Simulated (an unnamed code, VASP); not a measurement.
# Cross-check of CdS between VASP and the unnamed code, part 2 of 2

Wanted: the spread between two codes on one cell, functional and k mesh. The structure shown is the end of the VASP relaxation below.

VASP 6.6.1 and the unnamed code.

So far: The starting structure; VASP: relaxation, RPBE.

### 3. The unnamed code: single point, RPBE

Level of this step: the unnamed code beside VASP: Kohn-Sham DFT, plane waves, RPBE (unnamed code).

The unnamed code runs on its default PAW (the set named soft_2) files.

The same cell, functional, mesh and smearing now go to the unnamed code, which takes its cutoff from its data sets.

File input.yaml:

```yaml
crystal:
  lattice:
    - [8.23072293, 0.0, 0.0]
    - [-4.11536147, 7.12801515, 0.0]
    - [0.0, 0.0, 22.20022321]
  atoms:
    - { symbol: S, position: [0.5, 0.0, 0.35720362] }
    - { symbol: S, position: [0.5, 0.5, 0.35720362] }
    - { symbol: S, position: [0.0, 0.0, 0.35720362] }
    - { symbol: S, position: [0.0, 0.5, 0.35720362] }
    - { symbol: S, position: [0.66666667, 0.83333333, 0.53562391] }
    - { symbol: S, position: [0.66666667, 0.33333333, 0.53562391] }
    - { symbol: S, position: [0.16666667, 0.83333333, 0.53562391] }
    - { symbol: S, position: [0.16666667, 0.33333333, 0.53562391] }
    - { symbol: Cd, position: [0.16666667, 0.83333333, 0.39504308] }
    - { symbol: Cd, position: [0.16666667, 0.33333333, 0.39504308] }
    - { symbol: Cd, position: [0.66666667, 0.83333333, 0.39504308] }
    - { symbol: Cd, position: [0.66666667, 0.33333333, 0.39504308] }
    - { symbol: Cd, position: [0.33333333, 0.66666667, 0.539972] }
    - { symbol: Cd, position: [0.33333333, 0.16666667, 0.539972] }
    - { symbol: Cd, position: [0.83333333, 0.66666667, 0.539972] }
    - { symbol: Cd, position: [0.83333333, 0.16666667, 0.539972] }
hamiltonian:
  xc: rpbe
  pseudopotentials: { kind: paw }
kpoints:
  mp_grid: { grid: [2, 2, 1] }
scf:
  occupations: { method: gaussian, width: 0.05 }
  n_extra_bands: 8
efield:
  axis: 3
  dipole_correction: true
  ramp_width: 0.04
output:
  forces: true
  eigenvalues: true
```

Command:

```bash
$ dft run input.yaml --threads 4 --pin off --max-ram 9216MiB --backend cpu --events-out ev --progress --plain --runs-dir out
```

Numbers of over 12 decimals in the logs are rounded to 6 here.

Output:

```text
scf.n_extra_bands = 8 over 104 filled bands (N_el = 208.0): the run solves 112 bands
Engine: dft, x86_64-unknown-linux-gnu
Pseudopotentials: kind: paw
Pseudopotential: S, paw, valence charge 6, recommended cutoff 420 eV (normal), S.paw
Pseudopotential: Cd, paw, valence charge 20, recommended cutoff 420 eV (normal), Cd.paw
Functional definition: RPBE
  parameter kappa = 0.804
  parameter beta = 0.066725
  exchange = rpbe_x(kappa = kappa, mu = beta*pi^2/3)
  correlation = pbe_c(beta = beta)
Crystal: 16 atoms, lattice volume = 1302.459 Å³
Basis set: ecut = 420 eV, 25521 PW (Γ), exchange–correlation on 120×120×300 points (8 copies of the dense FFT grid, shifted against one another)
Bands: 112, of which v1, the nominal top of the filled ones, is band 104 counted from 1 (103 counted from 0)
Symmetry: 24 space group operations
Space group: P3m1 (ITA 156), of the structure as read, at distance tolerance 1.1e-4 Å
k-points: 2 of 4
Non-local potential: S, projectors of the file, l = 0: 2, l = 1: 2, l = 2: 2
Non-local potential: Cd, projectors of the file, l = 0: 3, l = 1: 2, l = 2: 2, l = 3: 1
PAW form: soft (Blöchl's): semilocal exchange-correlation on the pseudo side does not see the compensation charge
PAW frozen core: S, regenerated for the run's functional, and the local potential with it (the file was generated under x = pbe(κ = 0.804, μ = 0.219515), c = pbe(β = 0.066725))
PAW frozen core: Cd, regenerated for the run's functional, and the local potential with it (the file was generated under x = pbe(κ = 0.804, μ = 0.219515), c = pbe(β = 0.066725))
PAW one-centre angular grid: S, 110 points (default); XC on 64 Gauss nodes
PAW one-centre angular grid: Cd, 590 points (default); XC on 64 Gauss nodes
Initial density: superposition of atomic densities (neutral atoms: chi_scale 0, normalization atom), corrected by the library's trained network
Initial wavefunctions: pseudopotential atomic-orbital guess
Functional: x = rpbe, c = pbe(β = 0.066725)
SCF iter   1: F=—  HF=-73352.294866 eV  |F-HF|=—  |Δ(HF+E_count)|=         —  Δρ=2.62e-3  dr2=3.71e-1  ethr=1.77e-3  p=0.844 e·Å  D=1.17e-1 V/Å  ΔV_dip=-2.60 eV  dr2_dipole=1.06e-1  V_vac-E_F(+/−)=3.47/6.07 eV  ⟨swp⟩=7.0  Hψ=1006  notcnv=0  defer=3
efield: sawtooth ramp at fractional position 0.9286 (placed from the atoms, in the widest stretch of the axis that holds none; the zero of the levels goes with the place), width 0.0400; the density the first Hamiltonian is built on has a dipole p = 0.844 e·Å; the dipole correction subtracts the counter field D = 1.17e-1 V/Å, which shifts the + side's vacuum level by -2.60 eV against the − side's; the planar-averaged density in the ramp window peaks in size at 3.8e-6 e/Å³
preconditioner: auto → Resta (q_TF=auto, 2.010 Å⁻¹)  ε∞=2.7  [insulator: Δε(μ)=0.306 eV  Ē_g=9.436 eV  σ=0.050 eV  W_gap=1.00  n_scr=188 (ndim 8)  ℏωp=12.3 eV  f_vac=0.661  D(μ)=0.00/eV (n_scr^D=0)  ε∞_Penn≈2.7  vacuum switching on, ρ_ref=6.5e-3 e/Å³]
SCF iter   2: F=—  HF=-73352.333194 eV  |F-HF|=—  |Δ(HF+E_count)|=   3.83e-2  Δρ=2.78e-3  dr2=9.82e-1  ethr=1.78e-4  p=1.114 e·Å  D=1.55e-1 V/Å  ΔV_dip=-3.44 eV  dr2_dipole=2.71e-1  V_vac-E_F(+/−)=2.91/6.35 eV  ⟨swp⟩=3.0  Hψ=410  notcnv=1  defer=5  recentre
preconditioner: auto → LDOS  [metal: Δε(μ)=0.000 eV  Ē_g=9.270 eV  σ=0.050 eV  W_gap=0.00  n_scr=188 (ndim 8)  ℏωp=12.3 eV  f_vac=0.662  D(μ)=11.28/eV (n_scr^D=50)  β→1.0]
SCF iter   3: F=—  HF=-73352.274093 eV  |F-HF|=—  |Δ(HF+E_count)|=   5.91e-2  Δρ=1.61e-3  dr2=2.27e-1  ethr=1.78e-4  p=0.890 e·Å  D=1.24e-1 V/Å  ΔV_dip=-2.75 eV  dr2_dipole=7.77e-2  V_vac-E_F(+/−)=3.41/6.16 eV  ⟨swp⟩=3.0  Hψ=278  notcnv=0  defer=5
SCF iter   4: F=—  HF=-73352.240538 eV  |F-HF|=—  |Δ(HF+E_count)|=   3.36e-2  Δρ=7.34e-4  dr2=5.85e-2  ethr=1.09e-4  p=1.006 e·Å  D=1.40e-1 V/Å  ΔV_dip=-3.10 eV  dr2_dipole=1.75e-2  V_vac-E_F(+/−)=3.20/6.30 eV  ⟨swp⟩=2.0  Hψ=283  notcnv=0  defer=7
SCF iter   5: F=—  HF=-73352.239080 eV  |F-HF|=—  |Δ(HF+E_count)|=   1.46e-3  Δρ=6.43e-4  dr2=6.09e-2  ethr=2.81e-5  p=1.061 e·Å  D=1.47e-1 V/Å  ΔV_dip=-3.27 eV  dr2_dipole=1.70e-2  V_vac-E_F(+/−)=3.09/6.37 eV  ⟨swp⟩=2.0  Hψ=239  notcnv=0  defer=7
SCF iter   6: F=—  HF=-73352.236619 eV  |F-HF|=—  |Δ(HF+E_count)|=   2.46e-3  Δρ=1.08e-4  dr2=1.17e-3  ethr=2.81e-5  p=1.051 e·Å  D=1.46e-1 V/Å  ΔV_dip=-3.24 eV  dr2_dipole=3.28e-4  V_vac-E_F(+/−)=3.12/6.36 eV  ⟨swp⟩=1.0  Hψ=217  notcnv=0  defer=7
SCF iter   7: F=—  HF=-73352.236626 eV  |F-HF|=—  |Δ(HF+E_count)|=   6.77e-6  Δρ=3.00e-5  dr2=2.43e-5  ethr=5.63e-7  p=1.050 e·Å  D=1.46e-1 V/Å  ΔV_dip=-3.24 eV  dr2_dipole=2.51e-6  V_vac-E_F(+/−)=3.12/6.36 eV  ⟨swp⟩=1.5  Hψ=232  notcnv=0  defer=7
SCF iter   8: F=—  HF=-73352.236685 eV  |F-HF|=—  |Δ(HF+E_count)|=   5.88e-5  Δρ=1.54e-5  dr2=7.34e-6  ethr=1.17e-8  p=1.049 e·Å  D=1.46e-1 V/Å  ΔV_dip=-3.24 eV  dr2_dipole=5.46e-7  V_vac-E_F(+/−)=3.13/6.36 eV  ⟨swp⟩=2.5  Hψ=354  notcnv=0  defer=7
SCF iter   9: F=—  HF=-73352.236688 eV  |F-HF|=—  |Δ(HF+E_count)|=   3.42e-6  Δρ=4.44e-6  dr2=6.08e-7  ethr=3.53e-9  p=1.049 e·Å  D=1.46e-1 V/Å  ΔV_dip=-3.24 eV  dr2_dipole=1.19e-8  V_vac-E_F(+/−)=3.13/6.36 eV  ⟨swp⟩=2.0  Hψ=264  notcnv=0  defer=7
SCF iter  10: F=—  HF=-73352.236689 eV  |F-HF|=—  |Δ(HF+E_count)|=   6.72e-7  Δρ=1.79e-6  dr2=1.97e-7  ethr=2.92e-10  p=1.049 e·Å  D=1.46e-1 V/Å  ΔV_dip=-3.24 eV  dr2_dipole=3.33e-8  V_vac-E_F(+/−)=3.13/6.36 eV  ⟨swp⟩=2.0  Hψ=361  notcnv=0  defer=7
SCF iter  11: F=-73352.236689 eV  HF=-73352.236689 eV  |F-HF|=2.50e-8  |Δ(HF+E_count)|=   2.55e-9  Δρ=7.10e-7  dr2=1.10e-8  ethr=4.81e-11  p=1.049 e·Å  D=1.46e-1 V/Å  ΔV_dip=-3.24 eV  dr2_dipole=1.85e-9  V_vac-E_F(+/−)=3.13/6.36 eV  ⟨swp⟩=10.0  Hψ=918  notcnv=0
SCF 1 converged in 11 iterations: F = -73352.236689 eV  dr2 = 1.10e-8
  greatest PAW one-centre occupation: 1.000 electrons in one spin orbital (limit 2), on the Cd atom at site 15 (counted from 0), in its partial waves of l = 0
SCF converged after 11 iterations
Free energy (F): -73352.236689 eV
Harris-Foulkes:  -73352.236689 eV  (|F-HF|=2.50e-8)
Internal energy: -73352.223969 eV  (E = F + TS)
E sigma→0 (E₀):  -73352.230329 eV
Entropy (-TS):   -0.012720 eV (-0.795 meV/atom)
Fermi energy:    -0.891311 eV
Dipole field:    D = 0.145756 V/Å  (p = 1.049126 e·Å, saw-weighted, corrected)
Work function:   Φ+ = 3.1266 eV   Φ− = 6.3624 eV
Levels:          The Fermi level and band energies are counted from a zero that moves with the ramp; work functions are not
--- Per-component energies (eV) ---
  E_band       = -5894.887741
  E_kinetic    = 4891.456644
  E_local      = -161587.812098  (includes V_loc(G=0)·N_el)
  E_nonlocal   = 483.556961
  E_hartree    = 78575.139592
  E_xc         = -2193.527234
  E_vxc        = -2468.273234  (∫ρ·V_xc dr)
  E_paw        = -37559.702947  (= ΣΔE_a)
  E_vpaw       = -4354.798751  (= ΣTr[D̂ρ^β])
  E_aug_tail   = 0.000125  (compensation charges beyond the density's cutoff)
  E_efield     = 0.076458  (sawtooth field / dipole correction)
  E_vefield    = -9.304711  (∫n·V_field dr)
  E_ewald      = 44039.778514
  E_core_change = -1.189983  (= ΣΔE_core)
  E_smearing   = -0.012720  (= −TS)
  E_closure    = -0.000000  (closes the sum)
  Σ components = -73352.236689   (vs F -73352.236689, Δ=0.00e0)
--- Forces (eV/Å), atoms counted from 1 ---
  atom   1  S      0.00000000     0.00000000     0.63734588
  atom   2  S      0.00000000     0.00000000     0.63734588
  atom   3  S      0.00000000     0.00000000     0.63734588
  atom   4  S      0.00000000     0.00000000     0.63734588
  atom   5  S      0.00000000     0.00000000     0.03770305
  atom   6  S      0.00000000     0.00000000     0.03770305
  atom   7  S      0.00000000     0.00000000     0.03770305
  atom   8  S      0.00000000     0.00000000     0.03770305
  atom   9  Cd    -0.00000000    -0.00000000    -0.68571653
  atom  10  Cd    -0.00000000    -0.00000000    -0.68571653
  atom  11  Cd    -0.00000000    -0.00000000    -0.68571653
  atom  12  Cd    -0.00000000    -0.00000000    -0.68571653
  atom  13  Cd    -0.00000000    -0.00000000     0.01066884
  atom  14  Cd    -0.00000000    -0.00000000     0.01066884
  atom  15  Cd    -0.00000000     0.00000000     0.01066884
  atom  16  Cd    -0.00000000    -0.00000000     0.01066884
  max |Σ_I F_I| component: 4.97e-6 eV/Å
--- Band table (eV) ---
  k-point 0: bands = [... 100 lower, -1.8121, -1.8121, -0.9324, -0.9324, -0.8669, 0.9967, 0.9967, 0.9967, ... 4 higher]
  k-point 1: bands = [... 100 lower, -1.7089, -1.7089, -1.4623, -1.4623, 0.5927, 0.5927, 1.5708, 1.5708, ... 4 higher]
```

It took 6.3 s on 4 threads of Intel Xeon Platinum 8488C (Sapphire Rapids), shared host; peak memory 1.8 GiB.

### 4. Differences

Known differences besides the potentials themselves: the data sets hold 208 valence electrons in the unnamed code (default PAW (the set named soft_2) files) and 144 in VASP; the cutoff is 420 eV in the unnamed code and 400 eV in VASP (PREC = Normal, projectors in real space); the unnamed code makes its cores anew for this functional, VASP keeps those of its PBE data sets; VASP leaves aspherical gradient terms in its spheres out (LASPH is not set), the unnamed code keeps them. Total energies have different zeros and are not compared.

Forces on 7 of the 16 atoms, those with the largest forces and the largest differences (eV/Å; atoms numbered as in POSCAR):

| atom | unnamed code x, y, z | VASP x, y, z |
| --- | --- | --- |
| S1 | 0.000, 0.000, 0.637 | 0.000, 0.000, 0.602 |
| S2 | 0.000, 0.000, 0.637 | 0.000, 0.000, 0.602 |
| S3 | 0.000, 0.000, 0.637 | 0.000, 0.000, 0.602 |
| Cd9 | 0.000, 0.000, -0.686 | 0.000, 0.000, -0.647 |
| Cd10 | 0.000, 0.000, -0.686 | 0.000, 0.000, -0.647 |
| Cd11 | 0.000, 0.000, -0.686 | 0.000, 0.000, -0.647 |
| Cd12 | 0.000, 0.000, -0.686 | 0.000, 0.000, -0.647 |

The forces differ by 16 meV/Å r.m.s., which is 6.1 % of the r.m.s. force of 0.26 eV/Å (both taken over all components, held atoms included). VASP's last cycles still show a density residual of 9e-03, so its state may not be settled.

### 5. Further runs

Further runs change the set-up of one program: the unnamed code's method, potentials or start, or VASP's data sets, cutoff or form of LDA. The table gives the unnamed code less VASP for each quantity, since a change that brings one quantity closer may part another.

| run | r.m.s. force difference (meV/Å) |
| --- | --- |
| as above | 16 |
| cores kept as stored | 16 |
| unnamed code's larger PAW set (cutoff 620 eV) | 14 |
| norm-conserving potentials (cutoff 1071 eV) | 18 |

### 6. Summary of results

* r.m.s. force difference (single point, RPBE): 6.1 % of the r.m.s. force

The r.m.s. force difference is 6.1 % of the r.m.s. force (single point, RPBE), beyond the 3 % picked in this series as the mark of a large difference. For single point, RPBE, no further run moves any of the tabulated differences by more than a quarter of its size. How closely two codes agree says nothing of how well the functional describes the real material.

[Lines on the potential files, build, host, timing and source positions are cut from VASP's logs without a mark.]

[Logs are printed without paths, hosts, clocks, repeated set-up lines and the standing remarks that a program may print on its own settings, such as how far it seeks lower states.]

[Hosts, paths, dates, database ids (printed as entryN), source tags and the programs' standing remarks are cut or masked in the printed files.]
